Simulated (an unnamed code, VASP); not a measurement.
## Cross-check of As4Se3 (Pnma) between VASP and the unnamed code

Aim: how closely do two programs agree when they are given the same cell, functional and k mesh? Of the first pair: The structure shown is the start of the unnamed-code relaxation below; VASP solves that cell, so the two are compared at the walk's first step.

Calculated with the unnamed code; plane waves, with VASP 6.6.1 beside it; LDA.

### 1. Starting point

The structure is orthorhombic, space group Pnma (No. 62). Conventional cell: a = 9.796 Å, b = 8.356 Å, c = 10.687 Å, α = 90.00°, β = 90.00°, γ = 90.00°. Nearest to As lie 1 Se at 2.36 Å and 2 As at 2.48 Å. Nearest to As lie 3 Se at 2.39 Å. Nearest to As lie 1 Se at 2.36 Å and 2 As at 2.48 to 2.49 Å. Se has 2 As at 2.36 to 2.39 Å nearest. Se has 2 As at 2.36 to 2.39 Å nearest. Farther neighbours and most contacts between anions are not listed.

### 2. The unnamed code: relaxation, LDA

The unnamed code runs on its default PAW (the set named soft_2) files.

The two programs are compared at the cell with which this relaxation starts, whose forces are those of its first step.

Input file input.yaml:

```yaml
crystal:
  lattice:
    - [9.7960463, 0.0, 0.0]
    - [0.0, 8.3556914, 0.0]
    - [0.0, 0.0, 10.6872138]
  atoms:
    - { symbol: As, position: [0.01393665, 0.25, 0.08207787] }
    - { symbol: As, position: [0.51393665, 0.25, 0.41792213] }
    - { symbol: As, position: [0.98606335, 0.75, 0.91792213] }
    - { symbol: As, position: [0.48606335, 0.75, 0.58207787] }
    - { symbol: As, position: [0.1682406, 0.25, 0.56252451] }
    - { symbol: As, position: [0.6682406, 0.25, 0.93747549] }
    - { symbol: As, position: [0.8317594, 0.75, 0.43747549] }
    - { symbol: As, position: [0.3317594, 0.75, 0.06252451] }
    - { symbol: As, position: [0.35298116, 0.10081515, 0.28143463] }
    - { symbol: As, position: [0.85298116, 0.39918485, 0.21856537] }
    - { symbol: As, position: [0.64701884, 0.60081515, 0.71856537] }
    - { symbol: As, position: [0.14701884, 0.89918485, 0.78143463] }
    - { symbol: As, position: [0.64701884, 0.89918485, 0.71856537] }
    - { symbol: As, position: [0.14701884, 0.60081515, 0.78143463] }
    - { symbol: As, position: [0.35298116, 0.39918485, 0.28143463] }
    - { symbol: As, position: [0.85298116, 0.10081515, 0.21856537] }
    - { symbol: Se, position: [0.170466, 0.0350884, 0.4156499] }
    - { symbol: Se, position: [0.670466, 0.4649116, 0.0843501] }
    - { symbol: Se, position: [0.829534, 0.5350884, 0.5843501] }
    - { symbol: Se, position: [0.329534, 0.9649116, 0.9156499] }
    - { symbol: Se, position: [0.829534, 0.9649116, 0.5843501] }
    - { symbol: Se, position: [0.329534, 0.5350884, 0.9156499] }
    - { symbol: Se, position: [0.170466, 0.4649116, 0.4156499] }
    - { symbol: Se, position: [0.670466, 0.0350884, 0.0843501] }
    - { symbol: Se, position: [0.40506405, 0.25, 0.61454272] }
    - { symbol: Se, position: [0.90506405, 0.25, 0.88545728] }
    - { symbol: Se, position: [0.59493595, 0.75, 0.38545728] }
    - { symbol: Se, position: [0.09493595, 0.75, 0.11454272] }
basis:
  ecutwfc: 420
  xc_grid: 2
hamiltonian:
  xc: lda
kpoints:
  mp_grid: { grid: [3, 4, 3] }
scf:
  occupations: { method: fermi_dirac, width: 0.01 }
  max_iter: 150
output:
  forces: true
  stress: true
relax:
  f_tol: 0.01
  max_steps: 60
  cell: {}
checkpoint:
  write: "../lda.run"
  compress: false
  write_wavefunctions: false
  write_every: 100000
```

Launch:

```console
dft run input.yaml --threads 4 --pin off --max-ram 5652MiB --backend cpu --events-out ev --progress --plain --runs-dir out
```

Numbers of over 12 decimals in the logs are rounded to 6 here.

The log of the run:

```text
Engine: dft, x86_64-unknown-linux-gnu
Pseudopotentials: kind: paw
Pseudopotential: As, paw, valence charge 15, recommended cutoff 420 eV (normal), As.paw
Pseudopotential: Se, paw, valence charge 16, recommended cutoff 420 eV (normal), Se.paw
Functional definition: SPW92
  exchange = slater_x
  correlation = pw_c
Crystal: 28 atoms, lattice volume = 874.778 Å³
Basis set: ecut = 420 eV, 17073 PW (Γ), exchange–correlation on 144×120×144 points (8 copies of the dense FFT grid, shifted against one another)
Bands: 260, of which v1, the nominal top of the filled ones, is band 216 counted from 1 (215 counted from 0)
Symmetry: 8 space group operations
Space group: Pnma (ITA 62), of the structure as read, at distance tolerance 9.6e-5 Å
k-points: 12 of 36
Non-local potential: As, projectors of the file, l = 0: 2, l = 1: 2, l = 2: 3, l = 3: 1
Non-local potential: Se, projectors of the file, l = 0: 2, l = 1: 2, l = 2: 3, l = 3: 1
PAW form: soft (Blöchl's): semilocal exchange-correlation on the pseudo side does not see the compensation charge
PAW frozen core: As, regenerated for the run's functional, and the local potential with it (the file was generated under x = pbe(κ = 0.804, μ = 0.219515), c = pbe(β = 0.066725))
PAW frozen core: Se, regenerated for the run's functional, and the local potential with it (the file was generated under x = pbe(κ = 0.804, μ = 0.219515), c = pbe(β = 0.066725))
PAW one-centre angular grid: As, 590 points (default); XC on 64 Gauss nodes
PAW one-centre angular grid: Se, 590 points (default); XC on 64 Gauss nodes
Initial density: superposition of atomic densities (neutral atoms: chi_scale 0, normalization atom), corrected by the library's trained network
Initial wavefunctions: pseudopotential atomic-orbital guess
Functional: x = slater, c = lda
SCF iter   1: F=—  HF=-140976.574648 eV  |F-HF|=—  |Δ(HF+E_count)|=         —  Δρ=5.47e-3  dr2=3.24e-1  ethr=1.77e-3  ⟨swp⟩=6.0  Hψ=11187  notcnv=0  defer=28
preconditioner: auto → Resta (q_TF=auto, 2.426 Å⁻¹)  ε∞=3.7  [insulator: Δε(μ)=1.467 eV  Ē_g=9.501 eV  σ=0.010 eV  W_gap=1.00  n_scr=216 (ndim 8)  ℏωp=15.5 eV  f_vac=0.188  D(μ)=0.00/eV (n_scr^D=0)  ε∞_Penn≈3.7]
SCF iter   2: F=—  HF=-140976.483927 eV  |F-HF|=—  |Δ(HF+E_count)|=   9.07e-2  Δρ=2.79e-3  dr2=6.16e-2  ethr=7.51e-5  ⟨swp⟩=2.0  Hψ=3652  notcnv=0  defer=469
SCF iter   3: F=—  HF=-140976.470062 eV  |F-HF|=—  |Δ(HF+E_count)|=   1.39e-2  Δρ=6.96e-4  dr2=5.85e-3  ethr=1.42e-5  ⟨swp⟩=3.2  Hψ=6060  notcnv=0  defer=469
SCF iter   4: F=—  HF=-140976.469072 eV  |F-HF|=—  |Δ(HF+E_count)|=   9.89e-4  Δρ=2.48e-4  dr2=7.90e-4  ethr=1.35e-6  ⟨swp⟩=2.0  Hψ=5293  notcnv=0  defer=469
SCF iter   5: F=—  HF=-140976.469064 eV  |F-HF|=—  |Δ(HF+E_count)|=   8.91e-6  Δρ=7.42e-5  dr2=6.54e-5  ethr=1.83e-7  ⟨swp⟩=2.0  Hψ=4523  notcnv=0  defer=469
SCF iter   6: F=—  HF=-140976.469213 eV  |F-HF|=—  |Δ(HF+E_count)|=   1.50e-4  Δρ=2.31e-5  dr2=7.90e-6  ethr=1.51e-8  ⟨swp⟩=2.0  Hψ=4600  notcnv=0  defer=469
SCF iter   7: F=—  HF=-140976.469215 eV  |F-HF|=—  |Δ(HF+E_count)|=   1.34e-6  Δρ=6.98e-6  dr2=7.15e-7  ethr=1.83e-9  ⟨swp⟩=2.0  Hψ=5187  notcnv=0  defer=469
SCF iter   8: F=-140976.469215 eV  HF=-140976.469215 eV  |F-HF|=2.31e-8  |Δ(HF+E_count)|=   4.09e-7  Δρ=2.25e-6  dr2=9.64e-8  ethr=2.31e-11  ⟨swp⟩=4.0  Hψ=10941  notcnv=0
SCF 1 converged in 8 iterations: F = -140976.469215 eV  dr2 = 9.64e-8
  greatest PAW one-centre occupation: 1.000 electrons in one spin orbital (limit 2), on the Se atom at site 22 (counted from 0), in its partial waves of l = 2
relax step   1: F+E_penalty+E_count = -140976.46921517 eV  Δ(F+E_penalty+E_count) = +0.000e0 eV  max|allowed force component| = 1.227e-1 eV/Å  Δτ_max = 0.0000 Å  P = -1.729 GPa  Ω = 874.778 Å³  (8 SCF iters, dr2 threshold 1.00e-7 eV, accepted)
[...]
relax step  11: F+E_penalty+E_count = -140977.67806243 eV  Δ(F+E_penalty+E_count) = -4.010e-4 eV  max|allowed force component| = 1.164e-3 eV/Å  Δτ_max = 0.0076 Å  P = +0.002 GPa  Ω = 696.904 Å³  energy of the carried Pulay correction = +2.859e-2 eV  (8 SCF iters, accepted)
[...]
relax step  12: F+E_penalty+E_count = -140977.65620288 eV  Δ(F+E_penalty+E_count) = +2.186e-2 eV  max|allowed force component| = 1.430e-3 eV/Å  Δτ_max = 0.0000 Å  P = -0.010 GPa  Ω = 696.904 Å³  stress off target by 1.21e-2 GPa  SCF on the basis re-selected at this cell (its energy is not comparable with the rows above)  (6 SCF iters)
basis re-selected at this cell: Δ(F+E_penalty+E_count) = +2.186e-2 eV, ΔP = -0.012 GPa vs the last step (what re-selecting the basis moved, of the pressure what is left beyond the Pulay correction that the steps carried, after the strain that the cell walked since its last selection, with what the two solves' SCF thresholds leave and, on support functions, any second-order correction that the steps lacked; it is no measure of the basis error at this ecutwfc). The dense FFT grid was sized anew with the basis: this SCF ran on 64×54×72 points, the steps before it on 72×60×72, so part of this shift can come from that change (see relax.cell in the input reference). [rest of the remark cut]
SCF converged after 6 iterations
Free energy (F): -140977.656203 eV
Harris-Foulkes:  -140977.656203 eV  (|F-HF|=5.82e-11)
Internal energy: -140977.656203 eV  (E = F + TS)
E sigma→0 (E₀):  -140977.656203 eV
Fermi energy:    8.155092 eV
--- Per-component energies (eV) ---
  E_band       = -9078.449367
  E_kinetic    = 3074.453310
  E_local      = -61671.977272  (includes V_loc(G=0)·N_el)
  E_nonlocal   = -17708.756085
  E_hartree    = 31737.552783
  E_xc         = -2504.310649
  E_vxc        = -2450.893420  (∫ρ·V_xc dr)
  E_paw        = -49974.436989  (= ΣΔE_a)
  E_vpaw       = 6203.622950  (= ΣTr[D̂ρ^β])
  E_aug_tail   = -0.007372  (compensation charges beyond the density's cutoff)
  E_ewald      = -43989.985956
  E_core_change = 59.812028  (= ΣΔE_core)
  E_smearing   = -0.000000  (= −TS)
  E_closure    = -0.000000  (closes the sum)
  Σ components = -140977.656203   (vs F -140977.656203, Δ=0.00e0)
--- Forces (eV/Å), atoms counted from 1 ---
  atom   1  As     0.00037816     0.00000000    -0.00028162
  atom   2  As     0.00037816     0.00000000     0.00028162
  atom   3  As    -0.00037816     0.00000000     0.00028162
  atom   4  As    -0.00037816     0.00000000    -0.00028162
  atom   5  As     0.00023286     0.00000000     0.00114705
  atom   6  As     0.00023286     0.00000000    -0.00114705
  atom   7  As    -0.00023286     0.00000000    -0.00114705
  atom   8  As    -0.00023286     0.00000000     0.00114705
  atom   9  As     0.00061130    -0.00030997     0.00053536
  atom  10  As     0.00061130     0.00030997    -0.00053536
  atom  11  As    -0.00061130    -0.00030997    -0.00053536
  atom  12  As    -0.00061130     0.00030997     0.00053536
  atom  13  As    -0.00061130     0.00030997    -0.00053536
  atom  14  As    -0.00061130    -0.00030997     0.00053536
  atom  15  As     0.00061130     0.00030997     0.00053536
  atom  16  As     0.00061130    -0.00030997    -0.00053536
  atom  17  Se     0.00035724    -0.00123163    -0.00053661
  atom  18  Se     0.00035724     0.00123163     0.00053661
  atom  19  Se    -0.00035724    -0.00123163     0.00053661
  atom  20  Se    -0.00035724     0.00123163    -0.00053661
  atom  21  Se    -0.00035724     0.00123163     0.00053661
  atom  22  Se    -0.00035724    -0.00123163    -0.00053661
  atom  23  Se     0.00035724     0.00123163    -0.00053661
  atom  24  Se     0.00035724    -0.00123163     0.00053661
  atom  25  Se    -0.00023779    -0.00000000     0.00143040
  atom  26  Se    -0.00023779    -0.00000000    -0.00143040
  atom  27  Se     0.00023779    -0.00000000    -0.00143040
  atom  28  Se     0.00023779     0.00000000     0.00143040
  max |Σ_I F_I| component: 6.51e-19 eV/Å
--- Stress (GPa, compression-positive) ---
       -0.012091      -0.000000       0.000000
       -0.000000      -0.009926      -0.000000
        0.000000      -0.000000      -0.009295
  P = ⅓ Tr σ = -0.0104 GPa (-0.104 kbar)
--- Relaxed structure (11 steps of the walk, 9 accepted, 1 SCFs on fresh bases) ---
  F+E_penalty+E_count = -140977.65620288 eV   max|allowed force component| = 1.430e-3 eV/Å   (the final SCF, on the basis selected at the relaxed cell)
  cell:  # Å, volume = 696.9035 Å³
    - [9.036137, 0.0, 0.0]
    - [0.0, 7.710456, 0.0]
    - [0.0, 0.0, 10.002528]
  atoms:
    - { symbol: As, position: [0.036291, 0.25, 0.087369] }
    - { symbol: As, position: [0.536291, 0.25, 0.412631] }
    - { symbol: As, position: [0.963709, 0.750000, 0.912631] }
    - { symbol: As, position: [0.463709, 0.750000, 0.587369] }
    - { symbol: As, position: [0.159561, 0.25, 0.571198] }
    - { symbol: As, position: [0.659561, 0.25, 0.928802] }
    - { symbol: As, position: [0.840439, 0.750000, 0.428802] }
    - { symbol: As, position: [0.340439, 0.750000, 0.071198] }
    - { symbol: As, position: [0.362575, 0.087456, 0.267470] }
    - { symbol: As, position: [0.862575, 0.412544, 0.232530] }
    - { symbol: As, position: [0.637425, 0.587456, 0.732530] }
    - { symbol: As, position: [0.137425, 0.912544, 0.767470] }
    - { symbol: As, position: [0.637425, 0.912544, 0.732530] }
    - { symbol: As, position: [0.137425, 0.587456, 0.767470] }
    - { symbol: As, position: [0.362575, 0.412544, 0.267470] }
    - { symbol: As, position: [0.862575, 0.087456, 0.232530] }
    - { symbol: Se, position: [0.163117, 0.017965, 0.411730] }
    - { symbol: Se, position: [0.663117, 0.482035, 0.088270] }
    - { symbol: Se, position: [0.836883, 0.517965, 0.588270] }
    - { symbol: Se, position: [0.336883, 0.982035, 0.911730] }
    - { symbol: Se, position: [0.836883, 0.982035, 0.588270] }
    - { symbol: Se, position: [0.336883, 0.517965, 0.911730] }
    - { symbol: Se, position: [0.163117, 0.482035, 0.411730] }
    - { symbol: Se, position: [0.663117, 0.017965, 0.088270] }
    - { symbol: Se, position: [0.418616, 0.25, 0.622913] }
    - { symbol: Se, position: [0.918616, 0.25, 0.877087] }
    - { symbol: Se, position: [0.581384, 0.750000, 0.377087] }
    - { symbol: Se, position: [0.081384, 0.750000, 0.122913] }
```

The job ended after 3.2 min (4 threads of AMD EPYC 9R45 (Zen 5), shared host; peak memory 4.5 GiB).

Reading the cycles: dr2 is the Hartree energy of the density residual (eV), the measure of convergence; HF is the Harris–Foulkes estimate of the energy, which meets the free energy F at convergence.

[end of part 1 of 3]

[Lines on the potential files, build, host, timing and source positions are cut from VASP's logs without a mark.]

[Logs are printed without paths, hosts, clocks, repeated set-up lines and the standing remarks that a program may print on its own settings, such as how far it seeks lower states.]

[Hosts, paths, dates, database ids (printed as entryN), source tags and the programs' standing remarks are cut or masked in the printed files.]

[VASP runs that did not converge can be left out without a line of their own.]
